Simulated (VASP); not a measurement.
# SrCuO3 (Pm-3m) in VASP: notebook

Runs on SrCuO3. Level: r2SCAN. Tasks: single point.

All numbers are computed with VASP 6.6.1; they aren't measurements. Logs are shortened: lines on timing, memory, paths and dates and some standing lists are left out, and cuts for length are marked.

### Step 1. The cell of the first run

Symmetry: Pm-3m, No. 221, cubic system. The conventional cell has a = 3.694 Å, b = 3.694 Å, c = 3.694 Å, α = 90.00°, β = 90.00°, γ = 90.00°. Sr (site symmetry m-3m) has 12 O at 2.61 Å and 8 Cu at 3.20 Å within 3.4 Å. Cu (site symmetry m-3m) has 6 O at 1.85 Å within 2.5 Å. O (site symmetry 4/mmm) has 2 Cu at 1.85 Å within 2.5 Å.

### Step 2. Single point, r2SCAN

POSCAR

```
SrCuO3
1.0
    3.6937772305      0.0000000000      0.0000000000
    0.0000000000      3.6937772305      0.0000000000
    0.0000000000      0.0000000000      3.6937772305
Sr Cu O
1 1 3
Direct
    0.5000000000      0.5000000000      0.5000000000
    0.0000000000      0.0000000000      0.0000000000
    0.5000000000      0.0000000000      0.0000000000
    0.0000000000      0.5000000000      0.0000000000
    0.0000000000      0.0000000000      0.5000000000
```

INCAR.step1

```
SYSTEM = SrCuO3
ALGO = Normal ; EDIFF = 1E-4
ENCUT = 520 ; GGA = PE
ISMEAR = 1 ; LASPH = .TRUE.
LCHARG = .FALSE. ; LREAL = .FALSE.
LWAVE = .TRUE. ; NBANDS = 28
NELM = 60 ; PREC = Accurate
SIGMA = 0.05
```

INCAR.step2

```
SYSTEM = SrCuO3
ALGO = Normal ; EDIFF = 1E-6
ENCUT = 520 ; ISIF = 2
ISMEAR = 1 ; ISTART = 1
LASPH = .TRUE. ; LCHARG = .FALSE.
LMIXTAU = .TRUE. ; LREAL = .FALSE.
LWAVE = .FALSE. ; METAGGA = R2SCAN
NBANDS = 28 ; NELM = 60
PREC = Accurate ; SIGMA = 0.05
```

KPOINTS

```
k-points
0
G
  5 5 5
  0 0 0
```

Potentials or basis: VASP PAW PBE potentials, release 64 (Sr_sv, Cu, O).

Command:

```
cat potpaw_PBE.64/Sr_sv/POTCAR potpaw_PBE.64/Cu/POTCAR potpaw_PBE.64/O/POTCAR > POTCAR
cp INCAR.step1 INCAR
mpirun -np 1 vasp_std > vasp.out
cp INCAR.step2 INCAR
mpirun -np 1 vasp_std > vasp.out
```

OUTCAR:

```text
SYSTEM = SrCuO3
   EDIFF = 1E-6
   ENCUT = 520
   ISIF = 2
   ISMEAR = 1
   ISTART = 1
   LASPH = .TRUE.
   LREAL = .FALSE.
   METAGGA = R2SCAN
   NELM = 60
   PREC = Accurate

 ion  position               nearest neighbor table
   1  0.500  0.500  0.500-   3 2.61   4 2.61   5 2.61   3 2.61   4 2.61   3 2.61   5 2.61   3 2.61
                             4 2.61   5 2.61   4 2.61   5 2.61   2 3.20   2 3.20   2 3.20   2 3.20
   2  0.000  0.000  0.000-   3 1.85   4 1.85   5 1.85   5 1.85   4 1.85   3 1.85   1 3.20   1 3.20
                             1 3.20   1 3.20   1 3.20   1 3.20   1 3.20   1 3.20
   3  0.500  0.000  0.000-   2 1.85   2 1.85   1 2.61   1 2.61   1 2.61   1 2.61
   4  0.000  0.500  0.000-   2 1.85   2 1.85   1 2.61   1 2.61   1 2.61   1 2.61
   5  0.000  0.000  0.500-   2 1.85   2 1.85   1 2.61   1 2.61   1 2.61   1 2.61

  LATTYP: Found a simple cubic cell.
 ALAT       =     3.6937772305

  Lattice vectors:

 A1 = (   3.6937772305,   0.0000000000,   0.0000000000)
 A2 = (   0.0000000000,   3.6937772305,   0.0000000000)
 A3 = (   0.0000000000,   0.0000000000,   3.6937772305)

Analysis of symmetry for initial positions (statically):
=====================================================================
 Subroutine PRICEL returns:
 Original cell was already a primitive cell.

 Routine SETGRP: Setting up the symmetry group for a
 simple cubic supercell.

 Subroutine GETGRP returns: Found 48 space group operations
 (whereof 48 operations were pure point group operations)
 out of a pool of 48 trial point group operations.

The static configuration has the point symmetry O_h .

Analysis of symmetry for dynamics (positions and initial velocities):
=====================================================================
 Subroutine PRICEL returns:
 Original cell was already a primitive cell.

 Routine SETGRP: Setting up the symmetry group for a
 simple cubic supercell.

 Subroutine GETGRP returns: Found 48 space group operations
 (whereof 48 operations were pure point group operations)
 out of a pool of 48 trial point group operations.

The dynamic configuration has the point symmetry O_h .

 Subroutine INISYM returns: Found 48 space group operations
 (whereof 48 operations are pure point group operations),
 and found     1 'primitive' translations

----------------------------------------------------------------------------------------

                                     Primitive cell

  volume of cell :      50.3979

  direct lattice vectors                    reciprocal lattice vectors
     3.693777230  0.000000000  0.000000000     0.270725585  0.000000000  0.000000000
     0.000000000  3.693777230  0.000000000     0.000000000  0.270725585  0.000000000
     0.000000000  0.000000000  3.693777230     0.000000000  0.000000000  0.270725585

  length of vectors
     3.693777230  3.693777230  3.693777230     0.270725585  0.270725585  0.270725585

  position of ions in fractional coordinates (direct lattice)
     0.500000000  0.500000000  0.500000000
     0.000000000  0.000000000  0.000000000
     0.500000000  0.000000000  0.000000000
     0.000000000  0.500000000  0.000000000
     0.000000000  0.000000000  0.500000000

  ion indices of the primitive-cell ions
   primitive index   ion index
                 1           1
                 2           2
                 3           3
                 4           4
                 5           5

----------------------------------------------------------------------------------------

 KPOINTS: k-points

Automatic generation of k-mesh.
 Grid dimensions read from file:
 generate k-points for:    5    5    5

 Generating k-lattice:

  Cartesian coordinates                     Fractional coordinates (reciprocal lattice)
     0.054145117  0.000000000  0.000000000     0.200000000  0.000000000  0.000000000
     0.000000000  0.054145117  0.000000000     0.000000000  0.200000000  0.000000000
     0.000000000  0.000000000  0.054145117     0.000000000  0.000000000  0.200000000

  Length of vectors
     0.054145117  0.054145117  0.054145117

  Shift w.r.t. Gamma in fractional coordinates (k-lattice)
     0.000000000  0.000000000  0.000000000

 Subroutine IBZKPT returns following result:
 ===========================================

 Found     10 irreducible k-points:

 Following reciprocal coordinates:
            Coordinates               Weight
  0.000000  0.000000  0.000000      1.000000
  0.200000  0.000000  0.000000      6.000000
  0.400000  0.000000  0.000000      6.000000
  0.200000  0.200000  0.000000     12.000000
  0.400000  0.200000  0.000000     24.000000
  0.400000  0.400000  0.000000     12.000000
  0.200000  0.200000  0.200000      8.000000
  0.400000  0.200000  0.200000     24.000000
  0.400000  0.400000  0.200000     24.000000
  0.400000  0.400000  0.400000      8.000000
   k-points           NKPTS =     10   k-points in BZ     NKDIM =     10   number of bands    NBANDS=     28
   number of dos      NEDOS =    301   number of ions     NIONS =      5
   total plane-waves  NPLWV =  21952
   dimension x,y,z NGX =    28 NGY =   28 NGZ =   28
   dimension x,y,z NGXF=    56 NGYF=   56 NGZF=   56
   ions per type =               1   1   3
   NGX,Y,Z   is equivalent  to a cutoff of  12.60, 12.60, 12.60 a.u.
   NGXF,Y,Z  is equivalent  to a cutoff of  25.20, 25.20, 25.20 a.u.
 SYSTEM =  SrCuO3
   PREC   = accura    normal or accurate (medium, high low for compatibility)
   ISTART =      1    job   : 0-new  1-cont  2-samecut
   ICHARG =      0    charge: 1-file 2-atom 10-const
   ISPIN  =      1    spin polarized calculation?
   LNONCOLLINEAR =      F non collinear calculations
   LSORBIT =      F    spin-orbit coupling
   LASPH  =      T    aspherical Exc in radial PAW
   ENCUT  =  520.0 eV  38.22 Ry    6.18 a.u.   6.87  6.87  6.87*2*pi/ulx,y,z
   NELM   =     60;   NELMIN=  2; NELMDL=  0     # of ELM steps
   EDIFF  = 0.1E-05   stopping-criterion for ELM
   LREAL  =      F    real-space projection
   EDIFFG = 0.1E-04   stopping-criterion for IOM
   NSW    =      0    number of steps for IOM
   IBRION =     -1    ionic relax: 0-MD 1-quasi-New 2-CG
   NFREE  =      0    steps in history (QN), initial steepest desc. (CG)
   ISIF   =      2    stress and relaxation
   ISYM   =      2    0-nonsym 1-usesym 2-fastsym
   POTIM  = 0.5000    time-step for ionic-motion
   TEBEG  =    0.0;   TEEND  =   0.0 temperature during run
   PSTRESS=    0.0 pullay stress
   NELECT =      39.0000    total number of electrons
   NUPDOWN=      -1.0000    fix difference up-down
   EMIN   =  10.00;   EMAX   =-10.00  energy-range for DOS
   EFERMI =   0.00;   METHOD = LEGACY
   ISMEAR =     1;   SIGMA  =   0.05  broadening in eV -4-tet -1-fermi 0-gaus
   EFERMI_NEDOS =   21; number of points for ismear=-14 and -15
   IALGO  =     38    algorithm
   IMIX   =      4    mixing-type and parameters
     AMIX     =   0.40;   BMIX     =  1.00
     AMIX_MAG =   1.60;   BMIX_MAG =  1.00
  volume/ion in A,a.u.               =      10.08        68.02
  Fermi-wavevector in a.u.,A,eV,Ry     =   1.503000  2.840258 30.735686  2.259009
  Thomas-Fermi vector in A             =   2.614167
   LORBIT       =      0    0 simple, 1 ext, 2 COOP (PROOUT), +10 PAW based schemes
   METAGGA = R2SCAN    functional components
   LHFCALC =     F    Hartree Fock is set to
   AEXX    =    0.0000 exact exchange contribution
   IVDW    =     0    specifies the selected vdW correction
   LEPSILON=     F    determine dielectric tensor
   LRPA    =     F    only Hartree local field effects (RPA)
 non-spin polarized calculation
 Methfessel and Paxton  Order N= 1 SIGMA  =   0.05
  energy-cutoff  :      520.00
  volume of cell :       50.40
 maximum number of plane-waves:      1374
 NGX is ok and might be reduce to    28
   NGX = 13   NGY = 13   NGZ = 13

 number of electron      39.0000015 magnetization

 Free energy of the ion-electron system (eV)
  ---------------------------------------------------
  ext. energy  EPLUGINS =         0.00000000
  ---------------------------------------------------
  free energy    TOTEN  =       -51.16056358 eV

  energy without entropy =      -51.16056397  energy(sigma->0) =      -51.16056371

 E-fermi :   3.8814     XC(G=0): -12.8065

 val. band max:        3.7943205626   @ k =   0.4000   0.4000   0.2000
 cond. band min:       3.8961927900   @ k =   0.4000   0.4000   0.4000
 fundamental gap:      0.1018722274
 Fermi energy:         3.8813734204

 k-point     1 :       0.0000    0.0000    0.0000
  band No.  band energies     occupation
      1     -28.8511      2.00000
      2     -15.7165      2.00000
      3     -13.7840      2.00000
      4     -13.7840      2.00000
      5     -10.2996      2.00000
      6     -10.2996      2.00000
[... 20 lines left out ...]
     27      13.6267      0.00000
     28      15.5956      0.00000

 k-point     2 :       0.2000    0.0000    0.0000
  band No.  band energies     occupation
      1     -28.8312      2.00000
      2     -15.6935      2.00000
      3     -13.9670      2.00000
      4     -13.7639      2.00000
      5     -10.2578      2.00000
      6     -10.2578      2.00000
[... 20 lines left out ...]
     27      14.3152      0.00000
     28      16.3816      0.00000

 k-point     3 :       0.4000    0.0000    0.0000
  band No.  band energies     occupation
      1     -28.7987      2.00000
      2     -15.7039      2.00000
      3     -14.1438      2.00000
      4     -13.7316      2.00000
      5     -10.1883      2.00000
      6     -10.1883      2.00000
[... 20 lines left out ...]
     27      16.1016      0.00000
     28      18.0361      0.00000

 k-point     4 :       0.2000    0.2000    0.0000
  band No.  band energies     occupation
      1     -28.8126      2.00000
      2     -15.6091      2.00000
      3     -14.0734      2.00000
      4     -13.8268      2.00000
      5     -10.2166      2.00000
      6     -10.1530      2.00000
[... 20 lines left out ...]
     27      15.1575      0.00000
     28      17.0878      0.00000

 k-point     5 :       0.4000    0.2000    0.0000
  band No.  band energies     occupation
      1     -28.7822      2.00000
      2     -15.4970      2.00000
      3     -14.2697      2.00000
      4     -13.8278      2.00000
      5     -10.1482      2.00000
      6     -10.1087      2.00000
[... 20 lines left out ...]
     27      16.8449      0.00000
     28      18.4202      0.00000

 k-point     6 :       0.4000    0.4000    0.0000
  band No.  band energies     occupation
      1     -28.7553      2.00000
      2     -15.0227      2.00000
      3     -14.4731      2.00000
      4     -14.1221      2.00000
      5     -10.0816      2.00000
      6      -9.9919      2.00000
[... 20 lines left out ...]
     27      17.9584      0.00000
     28      19.2939      0.00000

 k-point     7 :       0.2000    0.2000    0.2000
  band No.  band energies     occupation
      1     -28.7952      2.00000
      2     -15.4962      2.00000
      3     -14.0080      2.00000
      4     -14.0080      2.00000
      5     -10.2276      2.00000
      6     -10.2276      2.00000
[... 20 lines left out ...]
     27      15.9136      0.00000
     28      17.6714      0.00000

 k-point     8 :       0.4000    0.2000    0.2000
  band No.  band energies     occupation
      1     -28.7666      2.00000
      2     -15.3015      2.00000
      3     -14.2834      2.00000
      4     -13.8950      2.00000
      5     -10.3574      2.00000
      6     -10.0692      2.00000
[... 20 lines left out ...]
     27      17.5798      0.00000
     28      18.6283      0.00000

 k-point     9 :       0.4000    0.4000    0.2000
  band No.  band energies     occupation
      1     -28.7412      2.00000
      2     -14.8532      2.00000
      3     -14.3566      2.00000
      4     -14.0930      2.00000
      5     -10.3889      2.00000
      6     -10.2262      2.00000
[... 20 lines left out ...]
     27      18.6521      0.00000
     28      19.1034      0.00000

 k-point    10 :       0.4000    0.4000    0.4000
  band No.  band energies     occupation
      1     -28.7183      2.00000
      2     -14.4725      2.00000
      3     -14.1413      2.00000
      4     -14.1413      2.00000
      5     -10.6248      2.00000
      6     -10.6248      2.00000
[... 20 lines left out ...]
     27      18.1194      0.00000
     28      20.1492      0.00000

------------------------ aborting loop because EDIFF is reached ----------------------------------------

  FORCE on cell =-STRESS in cart. coord.  units (eV):
  Direction    XX          YY          ZZ          XY          YZ          ZX
  --------------------------------------------------------------------------------------
  -------------------------------------------------------------------------------------
  Total        6.8664658      6.8664658      6.8664658     -0.0000000      0.0000000     -0.0000000
  in kB      218.2889476    218.2889476    218.2889476     -0.0000000      0.0000000     -0.0000000
  external PRESSURE =     218.2889476 kB  Pullay stress =       0.0000000 kB

 VOLUME and BASIS-vectors are now :
 -----------------------------------------------------------------------------
  energy-cutoff  :      520.00
  volume of cell :       50.40
      direct lattice vectors                 reciprocal lattice vectors
     3.693777230  0.000000000  0.000000000     0.270725585  0.000000000  0.000000000
     0.000000000  3.693777230  0.000000000     0.000000000  0.270725585  0.000000000
     0.000000000  0.000000000  3.693777230     0.000000000  0.000000000  0.270725585

 POSITION                                       TOTAL-FORCE (eV/Angst)
 -----------------------------------------------------------------------------------
      1.84689      1.84689      1.84689         0.000000      0.000000      0.000000
      0.00000      0.00000      0.00000         0.000000      0.000000      0.000000
      1.84689      0.00000      0.00000         0.000000      0.000000      0.000000
      0.00000      1.84689      0.00000         0.000000      0.000000      0.000000
      0.00000      0.00000      1.84689         0.000000      0.000000      0.000000
 -----------------------------------------------------------------------------------
    total drift:                               -0.000000      0.000000     -0.000000

  FREE ENERGIE OF THE ION-ELECTRON SYSTEM (eV)
  ---------------------------------------------------
  free  energy   TOTEN  =       -51.1605635809 eV

  energy  without entropy=      -51.1605639745  energy(sigma->0) =      -51.16056371
```

Run time: 44 s. Hardware: 1 thread of Intel Xeon Platinum 8488C (Sapphire Rapids), shared host; peak memory 0.17 GiB.

Results:

```yaml
Free_energy: -51.1606 eV
Pressure: 21.8 GPa
Band_gap_on_the_k_mesh: zero (an odd number of electrons rules out a gap without spin polarisation)
```

Levels at points of the mesh, in eV from the Fermi level:
```csv
k point,band 16,band 17,band 18,band 19,band 20,band 21,band 22,band 23,band 24,band 25
"(0.00, 0.00, 0.00)",-1.24,-1.24,-1.24,-0.32,-0.32,-0.32,6.85,6.85,9.14,9.75
```

Caveat: the cell stands under pressure; the PAW data sets were made with another functional, which shifts forces and pressure a little; an odd number of electrons without spin polarisation forces a metal; a magnetic or distorted state may lie lower; semilocal functionals often make such compounds metallic where correlation or magnetic order opens a gap, which also shifts bond lengths. With open d or f shells a metallic result of r2SCAN can be an artefact of self-interaction; +U or a hybrid may open a gap.

### Step 3. Single point, r2SCAN

This run uses another cell than the first one, of 10.55 Å³/atom.

POSCAR: that of step 2 with these lines changed.

```diff
@@ -2,5 +2,5 @@
 1.0
-    3.6937772305      0.0000000000      0.0000000000
-    0.0000000000      3.6937772305      0.0000000000
-    0.0000000000      0.0000000000      3.6937772305
+    3.7500441321      0.0000000000      0.0000000000
+    0.0000000000      3.7500441321      0.0000000000
+    0.0000000000      0.0000000000      3.7500441321
 Sr Cu O
```

INCAR.step1

```
ALGO = Normal ; EDIFF = 1E-4
ENCUT = 520 ; GGA = PE
ISMEAR = 1 ; LASPH = True
LCHARG = False ; LREAL = False
LWAVE = True ; NBANDS = 28
NELM = 80 ; PREC = Accurate
SIGMA = 0.05
```

INCAR.step2

```
ALGO = Normal ; EDIFF = 1E-6
ENCUT = 520 ; ISIF = 2
ISMEAR = 1 ; ISTART = 1
LASPH = True ; LCHARG = False
LMIXTAU = True ; LREAL = False
LWAVE = False ; METAGGA = R2SCAN
NBANDS = 28 ; NELM = 80
PREC = Accurate ; SIGMA = 0.05
```

KPOINTS

```
k-points
0
Gamma
  5 5 5
```

Potentials or basis: VASP PAW PBE potentials, release 64 (Sr_sv, Cu, O).

Command:

```
cat potpaw_PBE.64/Sr_sv/POTCAR potpaw_PBE.64/Cu/POTCAR potpaw_PBE.64/O/POTCAR > POTCAR
cp INCAR.step1 INCAR
mpirun -np 1 vasp_std > vasp.out
cp INCAR.step2 INCAR
mpirun -np 1 vasp_std > vasp.out
```

Run time: 49 s. Hardware: 1 thread of Intel Xeon Platinum 8488C (Sapphire Rapids), shared host; peak memory 0.17 GiB.

Results (log left out):

- Free energy: -51.4046 eV
- Pressure: 11.5 GPa
- Band gap on the k mesh: zero (an odd number of electrons rules out a gap without spin polarisation)

Levels at points of the mesh, in eV from the Fermi level:
```csv
k point,band 18,band 19,band 20,band 21,band 22,band 23
"(0.00, 0.00, 0.00)",-1.16,-0.34,-0.34,-0.34,6.80,6.80
```

Caveat: the cell stands under pressure; the PAW data sets were made with another functional, which shifts forces and pressure a little; an odd number of electrons without spin polarisation forces a metal; a magnetic or distorted state may lie lower; semilocal functionals often make such compounds metallic where correlation or magnetic order opens a gap, which also shifts bond lengths.

(Continued in part 2 of 2.)

The gap in the log of VASP goes by the Fermi energy; the results here count the filled bands.